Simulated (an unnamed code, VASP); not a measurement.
**Cross-check of HoSb between VASP and the unnamed code**

Aim: how closely do two programs agree when they are given the same cell, functional and k mesh? The cell is taken from a series of VASP runs on this material, whose earlier steps may have relaxed, scaled or displaced it; both programs get it as it stands.

Program: the unnamed code. Level of theory: plane waves, with VASP 6.6.1 beside it; single point at PBE, DFT+U. Results are calculated unless marked as measured.

In doubt: a part-filled 4f shell, where there is one, can sit in one of many states, so energies may not be the lowest and differences between runs may mislead; derivatives with an open 4f shell can jump between states, which bears on forces and vibrations.

## 1. The starting structure

It takes space group Fm-3m (No. 225, cubic). Conventional cell: a = 6.130 Å, b = 6.130 Å, c = 6.130 Å, α = 90.00°, β = 90.00°, γ = 90.00°. Nearest to Ho lie 6 Sb at 3.06 to 3.07 Å. Nearest to Sb lie 6 Ho at 3.06 Å. Farther neighbours are not listed.

Coordinates:

```cif
data_structure
_symmetry_space_group_name_H-M 'Fm-3m'
_symmetry_Int_Tables_number 225
_cell_length_a 6.1300
_cell_length_b 6.1300
_cell_length_c 6.1300
_cell_angle_alpha 90.000
_cell_angle_beta 90.000
_cell_angle_gamma 90.000
_cell_volume 230.35
loop_
_atom_site_label
_atom_site_type_symbol
_atom_site_symmetry_multiplicity
_atom_site_Wyckoff_symbol
_atom_site_fract_x
_atom_site_fract_y
_atom_site_fract_z
_atom_site_occupancy
Ho1 Ho 4 a 0.00000 0.00000 0.00000 1
Sb1 Sb 4 b 0.00000 0.50000 0.00000 1
```

## 2. The unnamed code: single point, PBE, DFT+U

The unnamed code runs on its default PAW (the set named soft_2) files.

A single point gives forces, pressure and levels at one fixed geometry, so differences don't come from the geometry; what else differs is listed under the comparison.

The input, input.yaml:

```yaml
crystal:
  lattice:
    - [0.0, 3.065, 3.065]
    - [6.13, 0.0, 6.13]
    - [6.13, 3.065, 3.065]
  atoms:
    - { symbol: Ho, position: [0.0, 0.0, 0.0], spin: 4.0 }
    - { symbol: Ho, position: [0.0, 0.5, 0.0], spin: -4.0 }
    - { symbol: Sb, position: [0.5, 0.0, 0.5] }
    - { symbol: Sb, position: [0.5, 0.5, 0.5] }
hamiltonian:
  xc: pbe
  pseudopotentials: { kind: paw }
  hubbard: { sites: [{ species: Ho, l: f, u_eff: 6.0 }] }
magnetization:
  spin_polarized: true
kpoints:
  mp_grid: { grid: [10, 5, 10] }
scf:
  occupations: { method: fermi_dirac, width: 0.15 }
  n_extra_bands: 11
output:
  forces: true
  stress: true
  eigenvalues: true
```

On the command line:

```sh
dft run input.yaml --threads 2 --pin off --max-ram 4608MiB --backend cpu --events-out ev --progress --plain --runs-dir out
```

Numbers of over 12 decimals in the logs are rounded to 6 here.

Output:

```text
Ho: projections on atomic orbitals take those of the free atom [Kr 4d10] 4f11 5s2 5p6 5d0 6s2, of charge +0.00 (hamiltonian.pseudopotentials.projection_atoms); the dataset's partial waves leave at most 4.5e-4 of an orbital's norm unspanned inside its sphere
Sb: projections on atomic orbitals take those of the free atom [Kr] 4d10 5s2 5p3, of charge +0.00 (hamiltonian.pseudopotentials.projection_atoms); the dataset's partial waves leave at most 3.6e-6 of an orbital's norm unspanned inside its sphere
scf.n_extra_bands = 11 over 36 filled bands (N_el = 72.0): the run solves 47 bands
Engine: dft, aarch64-unknown-linux-gnu
Pseudopotentials: kind: paw
Pseudopotential: Ho, paw, valence charge 21, recommended cutoff 420 eV (normal), Ho.paw
Pseudopotential: Sb, paw, valence charge 15, recommended cutoff 420 eV (normal), Sb.paw
Functional definition: PBE
  parameter kappa = 0.804
  parameter beta = 0.066725
  exchange = pbe_x(kappa = kappa, mu = beta*pi^2/3)
  correlation = pbe_c(beta = beta)
Crystal: 4 atoms, lattice volume = 115.173 Å³
Basis set: ecut = 420 eV, 2245 PW (Γ), exchange–correlation on 60×120×108 points (8 copies of the dense FFT grid, shifted against one another)
Bands: 48, of which v1, the nominal top of the filled ones, is band 36 counted from 1 (35 counted from 0)
Symmetry: 16 space group operations
Space group: P4/mmm (ITA 123), of the structure as read, at distance tolerance 4.9e-5 Å
Magnetic group: BNS 123.350 (UNI 1010), of the structure as read, at distance tolerance 4.9e-5 Å
k-points: 63 of 500
Non-local potential: Ho, projectors of the file, l = 0: 3, l = 1: 2, l = 2: 2, l = 3: 3
Non-local potential: Sb, projectors of the file, l = 0: 2, l = 1: 2, l = 2: 2, l = 3: 2
PAW form: soft (Blöchl's): semilocal exchange-correlation on the pseudo side does not see the compensation charge
PAW one-centre angular grid: Ho, 590 points (default); XC on 64 Gauss nodes
PAW one-centre angular grid: Sb, 590 points (default); XC on 64 Gauss nodes
Initial density: superposition of atomic densities (chi_scale 0.1, normalization cell, long waves kept (reshape's long-wave potential 0.00 eV rms))
Starting magnetic order: antiferromagnet; a translation exchanges its spin sublattices: spin-degenerate at every k-point
Initial wavefunctions: pseudopotential atomic-orbital guess
Functional: x = pbe(κ = 0.804, μ = 0.219515), c = pbe(β = 0.066725)
SCF iter   1: F=—  HF=-35609.626451 eV  |F-HF|=—  |Δ(HF+E_count)|=         —  Δρ=3.17e-2 (↑3.17e-2 ↓3.17e-2)  dr2=1.52e0  dr2_m=6.76e-1  M=0.000 μB ∫|m|=7.776 μB  β_m=0.30  ethr=3.10e-3  ⟨swp⟩=5.7  Hψ=21202  notcnv=0  defer=46
preconditioner: auto → Kerker (q_TF=auto, 2.523 Å⁻¹)  [metal: Δε(μ)=0.097 eV  Ē_g=16.634 eV  σ=0.150 eV  W_gap=0.16  n_scr=36 (ndim 8)  ℏωp=28.5 eV  f_vac=0.000  D(μ)=1.43/eV (n_scr^D=6)]
spin=Collinear: Kerker preconditioning applied to the charge; magnetization (m = ρ↑ − ρ↓) channel mixes plain (no charge-response kernel on spin).
SCF iter   2: F=—  HF=-35609.603421 eV  |F-HF|=—  |Δ(HF+E_count)|=   2.30e-2  Δρ=2.63e-2 (↑2.63e-2 ↓2.62e-2)  dr2=7.35e-1  dr2_m=4.98e-1  M=-0.000 μB ∫|m|=7.882 μB  β_m=0.56  ethr=2.11e-3  ⟨swp⟩=2.3  Hψ=11163  notcnv=0
SCF iter   3: F=—  HF=-35610.447097 eV  |F-HF|=—  |Δ(HF+E_count)|=   8.44e-1  Δρ=1.06e-2 (↑1.05e-2 ↓1.06e-2)  dr2=2.43e-1  dr2_m=4.62e-2  M=-0.000 μB ∫|m|=8.196 μB  β_m=0.74  ethr=1.02e-3  ⟨swp⟩=2.0  Hψ=11820  notcnv=0
SCF iter   4: F=—  HF=-35610.573771 eV  |F-HF|=—  |Δ(HF+E_count)|=   1.27e-1  Δρ=4.04e-3 (↑4.02e-3 ↓4.04e-3)  dr2=3.29e-2  dr2_m=2.35e-3  M=-0.000 μB ∫|m|=8.216 μB  β_m=0.58  ethr=3.38e-4  ⟨swp⟩=3.0  Hψ=13725  notcnv=0  defer=1
SCF iter   5: F=—  HF=-35610.497712 eV  |F-HF|=—  |Δ(HF+E_count)|=   7.61e-2  Δρ=1.16e-3 (↑1.16e-3 ↓1.16e-3)  dr2=2.15e-3  dr2_m=9.73e-4  M=-0.000 μB ∫|m|=8.209 μB  β_m=0.66  ethr=4.57e-5  ⟨swp⟩=2.3  Hψ=12910  notcnv=0
SCF iter   6: F=—  HF=-35610.515805 eV  |F-HF|=—  |Δ(HF+E_count)|=   1.81e-2  Δρ=8.31e-4 (↑8.31e-4 ↓8.21e-4)  dr2=1.19e-3  dr2_m=2.42e-4  M=0.000 μB ∫|m|=8.176 μB  β_m=0.83  ethr=2.98e-6  ⟨swp⟩=2.0  Hψ=11122  notcnv=0
SCF iter   7: F=—  HF=-35610.518641 eV  |F-HF|=—  |Δ(HF+E_count)|=   2.84e-3  Δρ=2.15e-4 (↑2.00e-4 ↓2.15e-4)  dr2=1.39e-4  dr2_m=2.69e-6  M=-0.000 μB ∫|m|=8.161 μB  β_m=0.92  ethr=1.65e-6  ⟨swp⟩=2.0  Hψ=11090  notcnv=0
SCF iter   8: F=—  HF=-35610.518437 eV  |F-HF|=—  |Δ(HF+E_count)|=   2.04e-4  Δρ=1.18e-4 (↑6.72e-5 ↓1.18e-4)  dr2=3.44e-5  dr2_m=1.06e-6  M=0.001 μB ∫|m|=8.160 μB  β_m=0.88  ethr=1.92e-7  ⟨swp⟩=2.0  Hψ=11182  notcnv=0
SCF iter   9: F=—  HF=-35605.838601 eV  |F-HF|=—  |Δ(HF+E_count)|=         —  Δρ=8.99e-2 (↑8.99e-2 ↓8.81e-2)  dr2=9.55e0  dr2_m=6.03e0  M=-0.065 μB ∫|m|=5.833 μB  β_m=0.88  ethr=4.77e-8  ⟨swp⟩=2.0  Hψ=11052  notcnv=0
Mixer restart at iter 9: flushing history
[...]
SCF iter  21: F=—  HF=-35609.277750 eV  |F-HF|=—  |Δ(HF+E_count)|=   7.57e-4  Δρ=6.78e-4 (↑6.78e-4 ↓4.17e-4)  dr2=3.09e-4  dr2_m=2.71e-4  M=0.002 μB ∫|m|=6.422 μB  β_m=1.00  ethr=4.77e-8  ⟨swp⟩=3.0  Hψ=13835  notcnv=0  recentre
Bands: 47, of which v1, the nominal top of the filled ones, is band 36 counted from 1 (35 counted from 0)
Symmetry: 8 space group operations
k-points: 93 of 500
Initial density: handed on by an earlier stage of this run
SCF iter   1: F=—  HF=-35610.528222 eV  |F-HF|=—  |Δ(HF+E_count)|=         —  Δρ=1.29e-2 (↑1.29e-2 ↓1.29e-2)  dr2=4.01e-2  dr2_m=8.84e-2  M=0.001 μB ∫|m|=8.161 μB  ethr=1.39e-6  ⟨swp⟩=8.4  Hψ=49318  notcnv=0  defer=107
iteration 1: the SCF starts in the orbital order of the open f shells that the search before it chose, by its bands or by converging an SCF in each of two, with that order's moments; the next order that was found lies 936 meV higher
preconditioner: auto → Kerker (q_TF=auto, 2.523 Å⁻¹)  [metal: Δε(μ)=0.165 eV  Ē_g=17.413 eV  σ=0.150 eV  W_gap=0.25  n_scr=36 (ndim 8)  ℏωp=28.5 eV  f_vac=0.000  D(μ)=0.64/eV (n_scr^D=0)]
spin=Collinear: Kerker preconditioning applied to the charge; magnetization (m = ρ↑ − ρ↓) channel mixes plain (no charge-response kernel on spin).
SCF iter   2: F=—  HF=-35610.543987 eV  |F-HF|=—  |Δ(HF+E_count)|=   1.58e-2  Δρ=7.07e-4 (↑7.07e-4 ↓5.98e-4)  dr2=2.46e-3  dr2_m=3.85e-5  M=-0.003 μB ∫|m|=8.173 μB  β_m=0.30  ethr=1.39e-6  ⟨swp⟩=3.9  Hψ=24916  notcnv=0
SCF iter   3: F=—  HF=-35610.543827 eV  |F-HF|=—  |Δ(HF+E_count)|=   1.60e-4  Δρ=3.51e-4 (↑3.50e-4 ↓3.51e-4)  dr2=7.94e-4  dr2_m=2.59e-5  M=-0.000 μB ∫|m|=8.171 μB  β_m=0.49  ethr=1.39e-6  ⟨swp⟩=2.0  Hψ=13945  notcnv=0
SCF iter   4: F=—  HF=-35610.543887 eV  |F-HF|=—  |Δ(HF+E_count)|=   5.98e-5  Δρ=2.92e-4 (↑2.92e-4 ↓2.33e-4)  dr2=3.96e-4  dr2_m=5.64e-6  M=-0.002 μB ∫|m|=8.174 μB  β_m=0.47  ethr=1.10e-6  ⟨swp⟩=2.0  Hψ=15255  notcnv=0
SCF iter   5: F=—  HF=-35610.543782 eV  |F-HF|=—  |Δ(HF+E_count)|=   1.05e-4  Δρ=6.86e-5 (↑6.86e-5 ↓3.62e-5)  dr2=8.07e-6  dr2_m=1.42e-6  M=0.000 μB ∫|m|=8.174 μB  β_m=0.72  ethr=5.50e-7  ⟨swp⟩=2.0  Hψ=14685  notcnv=0
SCF iter   6: F=—  HF=-35610.543795 eV  |F-HF|=—  |Δ(HF+E_count)|=   1.31e-5  Δρ=6.78e-5 (↑6.51e-5 ↓6.78e-5)  dr2=9.27e-6  dr2_m=1.26e-6  M=-0.000 μB ∫|m|=8.174 μB  β_m=0.86  ethr=1.12e-8  ⟨swp⟩=2.0  Hψ=16159  notcnv=0
SCF iter   7: F=—  HF=-35610.543798 eV  |F-HF|=—  |Δ(HF+E_count)|=   3.41e-6  Δρ=3.08e-5 (↑2.65e-5 ↓3.08e-5)  dr2=2.88e-6  dr2_m=1.24e-7  M=0.000 μB ∫|m|=8.174 μB  β_m=0.83  ethr=1.12e-8  ⟨swp⟩=2.0  Hψ=15778  notcnv=0
SCF iter   8: F=—  HF=-35610.543796 eV  |F-HF|=—  |Δ(HF+E_count)|=   2.06e-6  Δρ=4.73e-6 (↑3.58e-6 ↓4.73e-6)  dr2=6.84e-8  dr2_m=3.28e-9  M=0.000 μB ∫|m|=8.174 μB  β_m=0.90  ethr=1.39e-10  ⟨swp⟩=5.6  Hψ=43534  notcnv=0
SCF iter   9: F=-35610.543796 eV  HF=-35610.543796 eV  |F-HF|=6.31e-9  |Δ(HF+E_count)|=   1.89e-8  Δρ=1.69e-6 (↑1.69e-6 ↓1.65e-6)  dr2=2.09e-8  dr2_m=3.76e-10  M=0.000 μB ∫|m|=8.174 μB  ethr=9.50e-11  ⟨swp⟩=4.9  Hψ=31635  notcnv=0
SCF 1 converged in 9 iterations: F = -35610.543796 eV  dr2 = 2.09e-8
  greatest PAW one-centre occupation: 0.995 electrons in one spin orbital (limit 2), on the Sb atom at site 3 (counted from 0), in its partial waves of l = 2
SCF converged after 30 iterations (21 of them in the search for the orbital order of the open f shells)
Magnetization: 0.0000 μB (36.0000 up, 36.0000 down)
Absolute magnetization: 8.1614 μB (∫|ρ↑−ρ↓|, with the PAW one-centre terms)
Spin contamination: 3.9887 ħ² per cell (⟨S²⟩ above its minimum at these occupations)
Per-site moments (μB) at R_I (Å): [(4.016744, 1.2643125), (-4.016741, 1.2643125), (0.014042, 1.2643125), (-0.014043, 1.2643125)]
Free energy (F): -35610.543796 eV
Harris-Foulkes:  -35610.543796 eV  (|F-HF|=6.31e-9)
Internal energy: -35610.474200 eV  (E = F + TS)
E sigma→0 (E₀):  -35610.508998 eV
Entropy (-TS):   -0.069596 eV (-17.399 meV/atom)
Fermi energy:    11.902625 eV
--- Per-component energies (eV) ---
  E_band       = -408.773377
  E_kinetic    = 1172.843717
  E_local      = -10813.237107  (includes V_loc(G=0)·N_el)
  E_nonlocal   = 1931.023332
  E_hartree    = 4691.862649
  E_xc         = -675.973852
  E_vxc        = -651.969800  (∫ρ·V_xc dr)
  E_hubbard    = 0.438847  (on-site DFT+U / exact-exchange correction)
  E_vhub       = -59.209592  (the Hubbard potential's part of the band-sum identity)
  E_paw        = -23131.886658  (= ΣΔE_a)
  E_vpaw       = -1371.961187  (= ΣTr[D̂ρ^β])
  E_aug_tail   = 0.000066  (compensation charges beyond the density's cutoff)
  E_ewald      = -8785.545194
  E_smearing   = -0.069596  (= −TS)
  E_closure    = 0.000000  (closes the sum)
  Σ components = -35610.543796   (vs F -35610.543796, Δ=0.00e0)
--- Forces (eV/Å), atoms counted from 1 ---
  atom   1  Ho     0.00000000     0.00000000     0.00000000
  atom   2  Ho     0.00000000     0.00000000     0.00000000
  atom   3  Sb     0.00000000     0.00000000     0.00000000
  atom   4  Sb     0.00000000     0.00000000     0.00000000
  max |Σ_I F_I| component: 2.52e-29 eV/Å
--- Stress (GPa, compression-positive) ---
        1.433956       0.000000       0.000000
        0.000000       1.421982       0.000000
        0.000000       0.000000       1.421979
  P = ⅓ Tr σ = 1.4260 GPa (14.260 kbar)
--- Band table (eV; the first three rows and the last of 186) ---
  k-point 0 ↑: bands = [... 32 lower, 11.2797, 11.4380, 12.3977, 12.4020, 12.4438, 12.9361, 13.0978, 13.0981, ... 7 higher]
  k-point 1 ↑: bands = [... 32 lower, 11.0872, 11.5834, 11.9326, 11.9543, 12.0698, 12.8328, 12.8858, 12.9230, ... 7 higher]
  k-point 2 ↑: bands = [... 32 lower, 10.1822, 10.7470, 11.1960, 11.1988, 12.6701, 12.7975, 12.8281, 12.9040, ... 7 higher]
  k-point 92 ↓: bands = [... 32 lower, 9.6015, 9.7256, 9.7264, 9.7337, 12.7479, 12.7951, 12.8224, 12.9608, ... 7 higher]
Occupation matrices written to <dir>
```

Wall time 7.5 min (2 threads of Arm Neoverse V2, shared host); peak memory 1.1 GiB; 15 min of CPU time.

The column dr2 measures how far the density is from self-consistency, as an energy; F and HF (Harris–Foulkes) agree once it is small.

The run ends at a pressure of 1.43 GPa.

(Continued in part 2 of 2.)

[Lines on the potential files, build, host, timing and source positions are cut from VASP's logs without a mark.]

[Logs are printed without paths, hosts, clocks, repeated set-up lines and the standing remarks that a program may print on its own settings, such as how far it seeks lower states.]

[Hosts, paths, dates, database ids (printed as entryN), source tags and the programs' standing remarks are cut or masked in the printed files.]
